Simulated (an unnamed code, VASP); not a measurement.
# GeS in two plane-wave programs

One calculation is typed for both programs; each brings its own data sets. How far apart do they land? Of the first pair: The structure shown is the start of the unnamed-code relaxation below; VASP solves that cell, so the two are compared at the walk's first step.

Program: the unnamed code. Level of theory: plane waves, with VASP 6.6.1 beside it; PBE. Results are calculated unless marked as measured.

### Step 1. Starting point

The cell holds 4 atoms: 2 Ge and 2 S. Cell: a = 4.134 Å, b = 3.605 Å, c = 29.054 Å, α = 90.0°, β = 90.0°, γ = 90.0°. Vacuum lies along c. The height across the vacuum is the one that the program set for its solve, not the one typed.

Structure file:

```cif
data_structure
_symmetry_space_group_name_H-M 'P 1'
_symmetry_Int_Tables_number 1
_cell_length_a 4.1336
_cell_length_b 3.6051
_cell_length_c 29.0545
_cell_angle_alpha 90.000
_cell_angle_beta 90.000
_cell_angle_gamma 90.000
_cell_volume 432.98
loop_
_atom_site_label
_atom_site_type_symbol
_atom_site_fract_x
_atom_site_fract_y
_atom_site_fract_z
_atom_site_occupancy
Ge1 Ge 0.89100 0.00000 0.36846 1
Ge2 Ge 0.39100 0.50000 0.27804 1
S3 S 0.00000 0.00000 0.28750 1
S4 S 0.50000 0.50000 0.35900 1
```

### Step 2. The unnamed code: relaxation, PBE

The unnamed code runs on its default PAW (the set named soft_2) files.

The two programs are compared at the cell with which this relaxation starts, whose forces are those of its first step.

File input.yaml:

```yaml
crystal:
  lattice:
    - [4.133625, 0.0, 0.0]
    - [0.0, 3.605125, 0.0]
    - [0.0, 0.0, 18.78382]
  atoms:
    - { symbol: Ge, position: [0.891, 0.0, 0.56993333] }
    - { symbol: Ge, position: [0.391, 0.5, 0.43006667] }
    - { symbol: S, position: [0.0, 0.0, 0.44470388] }
    - { symbol: S, position: [0.5, 0.5, 0.55529612] }
  periodic: [true, true, false]
kpoints:
  mp_grid: { grid: [7, 7, 1] }
scf:
  occupations: { method: fermi_dirac, width: 0.05 }
hamiltonian:
  xc: pbe
  pseudopotentials: { kind: paw }
output:
  forces: true
  stress: true
relax:
  f_tol: 0.02
  max_steps: 50
  cell: {}
```

Command:

```sh
dft run input.yaml --threads 4 --pin off --max-ram 8192MiB --backend cpu --events-out ev --progress --plain --runs-dir out
```

Numbers of over 12 decimals in the logs are rounded to 6 here.

Log:

```text
Warning: crystal.periodic: the lattice vector that does not repeat stood 0.000° off the slab's normal, 18.784 Å along it as the deck builds it. The run solves the slab on a vector along the normal, 29.054 Å long, with every atom where it was (on the deck's vector they left 16.16 Å outside them, and the widest stretch free of ions among them is 2.08 Å). A fractional position that the run reports is one of the run's ce [...]
crystal.periodic: the lattice vector that does not repeat stood 0.000° off the slab's normal, 18.784 Å along it as the deck builds it. The run solves the slab on a vector along the normal, 29.054 Å long, with every atom where it was (on the deck's vector they left 16.16 Å outside them, and the widest stretch free of ions among them is 2.08 Å). A fractional position that the run reports is one of the run's cell, which [...]
Engine: dft, aarch64-unknown-linux-gnu
Pseudopotentials: kind: paw
Pseudopotential: Ge, paw, valence charge 14, recommended cutoff 420 eV (normal), Ge.paw
Pseudopotential: S, paw, valence charge 6, recommended cutoff 420 eV (normal), S.paw
Functional definition: PBE
  parameter kappa = 0.804
  parameter beta = 0.066725
  exchange = pbe_x(kappa = kappa, mu = beta*pi^2/3)
  correlation = pbe_c(beta = beta)
Crystal: 4 atoms, lattice volume = 432.976 Å³
Basis set: ecut = 420 eV, 8349 PW (Γ), exchange–correlation on 60×50×400 points (8 copies of the dense FFT grid, shifted against one another)
Bands: 24, of which v1, the nominal top of the filled ones, is band 20 counted from 1 (19 counted from 0)
Symmetry: 4 space group operations
Space group: Pmn21 (ITA 31), of the structure as read, at distance tolerance 7.6e-5 Å
k-points: 16 of 49 (time reversal used)
Non-local potential: Ge, projectors of the file, l = 0: 2, l = 1: 2, l = 2: 3, l = 3: 1
Non-local potential: S, projectors of the file, l = 0: 2, l = 1: 2, l = 2: 2
PAW form: soft (Blöchl's): semilocal exchange-correlation on the pseudo side does not see the compensation charge
PAW one-centre angular grid: Ge, 590 points (default); XC on 64 Gauss nodes
PAW one-centre angular grid: S, 110 points (default); XC on 64 Gauss nodes
Initial density: superposition of atomic densities (neutral atoms: chi_scale 0, normalization atom), corrected by the library's trained network
Initial wavefunctions: pseudopotential atomic-orbital guess
Functional: x = pbe(κ = 0.804, μ = 0.219515), c = pbe(β = 0.066725)
SCF iter   1: F=—  HF=-10394.932917 eV  |F-HF|=—  |Δ(HF+E_count)|=         —  Δρ=1.02e-3  dr2=1.02e-2  ethr=1.77e-3  ⟨swp⟩=9.6  Hψ=2290  notcnv=0
preconditioner: auto → Resta (q_TF=auto, 1.834 Å⁻¹)  ε∞=1.8  [insulator: Δε(μ)=1.359 eV  Ē_g=8.888 eV  σ=0.050 eV  W_gap=1.00  n_scr=44 (ndim 8)  ℏωp=8.0 eV  f_vac=0.770  D(μ)=0.00/eV (n_scr^D=0)  ε∞_Penn≈1.8  vacuum switching on, ρ_ref=5.7e-3 e/Å³]
[...]
Initial wavefunctions: pseudopotential atomic-orbital guess (no wavefunctions were taken with the density)
iter 1 solved again at ethr=1.03e-6 eV; its pass at ethr=3.10e-3 eV (dr2=4.11e-4 eV) is discarded
SCF iter   1: F=—  HF=-10394.976957 eV  |F-HF|=—  |Δ(HF+E_count)|=         —  Δρ=8.09e-4  dr2=9.68e-5  ethr=1.03e-6  ⟨swp⟩=5.2  Hψ=3595  notcnv=0
preconditioner: auto → Resta (q_TF=auto, 1.806 Å⁻¹)  ε∞=1.8  [insulator: Δε(μ)=1.802 eV  Ē_g=8.598 eV  σ=0.050 eV  W_gap=1.00  n_scr=48 (ndim 8)  ℏωp=7.6 eV  f_vac=0.773  D(μ)=0.00/eV (n_scr^D=0)  ε∞_Penn≈1.8  vacuum switching on, ρ_ref=5.4e-3 e/Å³]
SCF iter   2: F=—  HF=-10395.017098 eV  |F-HF|=—  |Δ(HF+E_count)|=   4.01e-2  Δρ=4.05e-4  dr2=1.99e-5  ethr=2.42e-7  ⟨swp⟩=2.9  Hψ=628  notcnv=0
SCF iter   3: F=—  HF=-10395.034583 eV  |F-HF|=—  |Δ(HF+E_count)|=   1.75e-2  Δρ=9.76e-5  dr2=3.30e-6  ethr=4.97e-8  ⟨swp⟩=3.6  Hψ=701  notcnv=0
SCF iter   4: F=—  HF=-10395.036150 eV  |F-HF|=—  |Δ(HF+E_count)|=   1.57e-3  Δρ=1.95e-5  dr2=7.52e-7  ethr=8.25e-9  ⟨swp⟩=2.6  Hψ=575  notcnv=0
SCF iter   5: F=—  HF=-10395.036257 eV  |F-HF|=—  |Δ(HF+E_count)|=   1.07e-4  Δρ=2.89e-6  dr2=7.84e-8  ethr=1.88e-9  ⟨swp⟩=2.9  Hψ=613  notcnv=0
SCF iter   6: F=—  HF=-10395.036258 eV  |F-HF|=—  |Δ(HF+E_count)|=   1.62e-6  Δρ=9.27e-7  dr2=5.27e-9  ethr=1.96e-10  ⟨swp⟩=2.8  Hψ=602  notcnv=0
SCF iter   7: F=—  HF=-10395.036258 eV  |F-HF|=—  |Δ(HF+E_count)|=   4.21e-8  Δρ=3.18e-7  dr2=4.98e-10  ethr=1.32e-11  ⟨swp⟩=3.4  Hψ=791  notcnv=0
SCF iter   8: F=-10395.036258 eV  HF=-10395.036258 eV  |F-HF|=9.62e-10  |Δ(HF+E_count)|=   5.72e-9  Δρ=5.87e-8  dr2=1.38e-11  ethr=1.00e-12  ⟨swp⟩=7.6  Hψ=2704  notcnv=0
SCF 8 converged in 8 iterations: F = -10395.036258 eV  dr2 = 1.38e-11
relax step   8: F+E_penalty+E_count = -10395.03625817 eV  Δ(F+E_penalty+E_count) = -2.353e-3 eV  max|allowed force component| = 4.728e-3 eV/Å  Δτ_max = 0.0000 Å  P = +0.045 N/m  Ω = 476.141 Å³  fix = [c, alpha, beta]  reactions: c +0.000 N/m  stress off target by 6.94e-2 N/m on what of the cell is left free  SCF on the basis re-selected at this cell (its energy is not comparable with the rows above)  (8 SCF iters)
[...]
relax step   9: F+E_penalty+E_count = -10395.03644552 eV  Δ(F+E_penalty+E_count) = -1.873e-4 eV  max|allowed force component| = 2.744e-3 eV/Å  Δτ_max = 0.0055 Å  P = +0.020 N/m  Ω = 478.145 Å³  energy of the carried Pulay correction = -4.249e-5 eV  fix = [c, alpha, beta]  reactions: c +0.000 N/m  (6 SCF iters, dr2 threshold 7.54e-9 eV, accepted)
[...]
relax step  10: F+E_penalty+E_count = -10395.03648316 eV  Δ(F+E_penalty+E_count) = -3.765e-5 eV  max|allowed force component| = 2.742e-3 eV/Å  Δτ_max = 0.0000 Å  P = +0.020 N/m  Ω = 478.145 Å³  fix = [c, alpha, beta]  reactions: c +0.000 N/m  stress off target by 2.47e-2 N/m on what of the cell is left free  SCF on the basis re-selected at this cell (its energy is not comparable with the rows above)  (7 SCF iters)
basis re-selected at this cell: Δ(F+E_penalty+E_count) = -3.765e-5 eV, ΔP = -0.000 N/m vs the last step (what re-selecting the basis moved, of the pressure what is left beyond the Pulay correction that the steps carried, after the strain that the cell walked since its last selection, with what the two solves' SCF thresholds leave and, on support functions, any second-order correction that the steps lacked; it is no measure of the basis error at this ecutwfc). The dense FFT grid was sized anew with the basis: this SCF ran on 32×25×200 points, the steps before it on 30×25×200, so part of this shift can come from that change (see relax.cell in the input reference). [rest of the remark cut]
SCF converged after 7 iterations
Free energy (F): -10395.036483 eV
Harris-Foulkes:  -10395.036483 eV  (|F-HF|=8.80e-10)
Internal energy: -10395.036483 eV  (E = F + TS)
E sigma→0 (E₀):  -10395.036483 eV
Fermi energy:    -4.224725 eV
--- Per-component energies (eV) ---
  E_band       = -791.689729
  E_kinetic    = 430.398392
  E_local      = -56019.717385  (includes V_loc(G=0)·N_el)
  E_nonlocal   = 885.670458
  E_hartree    = 27415.311512
  E_xc         = -343.474401
  E_vxc        = -300.937462  (∫ρ·V_xc dr)
  E_paw        = -5230.564667  (= ΣΔE_a)
  E_vpaw       = -617.727579  (= ΣTr[D̂ρ^β])
  E_aug_tail   = 0.000637  (compensation charges beyond the density's cutoff)
  E_ewald      = 22467.338969
  E_smearing   = -0.000000  (= −TS)
  E_closure    = 0.000000  (closes the sum)
  Σ components = -10395.036483   (vs F -10395.036483, Δ=0.00e0)
--- Forces (eV/Å), atoms counted from 1 ---
  atom   1  Ge     0.00253422     0.00000000    -0.00152091
  atom   2  Ge     0.00253422     0.00000000     0.00152091
  atom   3  S     -0.00253450    -0.00000000     0.00274196
  atom   4  S     -0.00253450    -0.00000000    -0.00274196
  max |Σ_I F_I| component: 5.63e-7 eV/Å
--- 2D stress c σ (N/m, compression-positive) ---
        0.024727      -0.000000       0.000000
       -0.000000       0.014928       0.000000
        0.000000       0.000000       0.000000
  P = ½ c Tr σ = 0.0198 N/m
--- Relaxed structure (8 steps of the walk, 8 accepted, 2 SCFs on fresh bases) ---
  F+E_penalty+E_count = -10395.03648316 eV   max|allowed force component| = 2.742e-3 eV/Å   (the final SCF, on the basis selected at the relaxed cell)
  cell:  # Å, volume = 478.1455 Å³
    - [4.519453, -2.372287531054796e-17, 0]
    - [-2.068981362700758e-17, 3.641341, 0]
    - [0, 0, 29.054460]
  atoms:
    - { symbol: Ge, position: [0.876952, 8.941543169755472e-19, 0.367479] }
    - { symbol: Ge, position: [0.376952, 0.500000, 0.279025] }
    - { symbol: S, position: [0.014048, -8.941543169755431e-19, 0.286812] }
    - { symbol: S, position: [0.514048, 0.500000, 0.359692] }
```

Wall time 30 s (4 threads of Arm Neoverse V2, shared host); peak memory 0.72 GiB.

### Step 3. VASP: single point, PBE, start cell, pair 1

The same cell, functional, mesh and smearing now go to VASP, with its own data sets.

Lines of VASP's logs that name or quote its potential files are left out.

File INCAR:

```
SYSTEM = GeS
PREC = Accurate
ENCUT = 410
EDIFF = 1E-06
NELM = 120
ISMEAR = -1
SIGMA = 0.05
LREAL = .FALSE.
ALGO = Normal
GGA = PE
NBANDS = 26
LORBIT = 11
LWAVE = .FALSE.
LCHARG = .FALSE.
ISIF = 2
LDIPOL = .TRUE.
IDIPOL = 3
DIPOL = 0.5 0.5 0.323
LVHAR = .TRUE.
LASPH = .TRUE.
GGA_COMPAT = .FALSE.
EFERMI = MIDGAP
NELMDL = -8
KPAR = 2
```

File POSCAR:

```
GeS
1.0
    4.1336250000      0.0000000000      0.0000000000
    0.0000000000      3.6051250000      0.0000000000
    0.0000000000      0.0000000000     29.0544600000
Ge S
2 2
Direct
    0.8910000302      0.0000000000      0.3684640843
    0.3909999093      0.5000001387      0.2780397571
    0.0000000000      0.0000000000      0.2875027793
    0.5000001210      0.5000001387      0.3590010621
```

File KPOINTS:

```
Automatic mesh
0
Gamma
7 7 1
0 0 0
```

PAW data sets: Ge_d and S (PBE family, release 64).

Command:

```sh
mpirun -np 2 vasp_std
```

Log:

```text
[banner, memory and clock lines left out]
running    2 mpi-ranks, on    1 nodes
 distrk:  each k-point on    1 cores,    2 groups
 distr:  one band on    1 cores,    1 groups

 POSCAR found type information on POSCAR GeS
 POSCAR found :  2 types and       4 ions
 LDA part: xc-table for (Slater+PW92), standard interpolation
 POSCAR, INCAR and KPOINTS ok, starting setup
 FFT: planning ... GRIDC
 FFT: planning ... GRID_SOFT
 FFT: planning ... GRID
 WAVECAR not read
 entering main loop
       N       E                     dE             d eps       ncg     rms          rms(c)
DAV:   1     0.281374904667E+03    0.28137E+03   -0.16717E+04   960   0.134E+03
DAV:   2     0.263260097094E+02   -0.25505E+03   -0.24918E+03  1120   0.280E+02
DAV:   3    -0.167899602327E+02   -0.43116E+02   -0.42605E+02  1236   0.132E+02
DAV:   4    -0.185073385542E+02   -0.17174E+01   -0.17114E+01  1044   0.316E+01
DAV:   5    -0.185756155525E+02   -0.68277E-01   -0.68152E-01  1294   0.626E+00
DAV:   6    -0.185775091698E+02   -0.18936E-02   -0.18932E-02  1250   0.846E-01
DAV:   7    -0.185775691407E+02   -0.59971E-04   -0.59971E-04  1332   0.136E-01
DAV:   8    -0.185775711239E+02   -0.19832E-05   -0.19832E-05  1274   0.244E-02    0.953E+00
DAV:   9    -0.181243439964E+02    0.45323E+00   -0.12591E+00  1134   0.609E+00    0.635E+00
DAV:  10    -0.181037021728E+02    0.20642E-01   -0.40524E-01  1246   0.308E+00    0.102E+00
DAV:  11    -0.180891560719E+02    0.14546E-01   -0.79031E-02  1098   0.177E+00    0.308E-01
DAV:  12    -0.180864947720E+02    0.26613E-02   -0.88233E-03  1048   0.618E-01    0.153E-01
DAV:  13    -0.180863142297E+02    0.18054E-03   -0.55112E-04  1222   0.141E-01    0.667E-02
DAV:  14    -0.180854880402E+02    0.82619E-03   -0.86607E-04  1130   0.108E-01    0.270E-02
[...]
DAV:  19    -0.180862830761E+02   -0.45695E-04   -0.30046E-06   910   0.688E-03    0.369E-03
DAV:  20    -0.180863806604E+02   -0.97584E-04   -0.40756E-06   816   0.829E-03    0.331E-03
DAV:  21    -0.180864122490E+02   -0.31589E-04   -0.14248E-06   832   0.395E-03    0.268E-03
DAV:  22    -0.180864368274E+02   -0.24578E-04   -0.11750E-06   768   0.531E-03    0.218E-03
DAV:  23    -0.180864506090E+02   -0.13782E-04   -0.79135E-07   762   0.291E-03    0.801E-04
DAV:  24    -0.180864544600E+02   -0.38510E-05   -0.13455E-07   826   0.231E-03    0.117E-03
DAV:  25    -0.180864564899E+02   -0.20299E-05   -0.43480E-08   732   0.147E-03    0.224E-04
DAV:  26    -0.180864574609E+02   -0.97094E-06   -0.16110E-08   722   0.775E-04
   1 F= -.18086457E+02 E0= -.18086457E+02  d E =-.178500E-06
```

(Continued in part 2 of 2.)

[Lines on the potential files, build, host, timing and source positions are cut from VASP's logs without a mark.]

[Logs are printed without paths, hosts, clocks, repeated set-up lines and the standing remarks that a program may print on its own settings, such as how far it seeks lower states.]

[Hosts, paths, dates, database ids (printed as entryN), source tags and the programs' standing remarks are cut or masked in the printed files.]

[VASP runs that did not converge can be left out without a line of their own.]
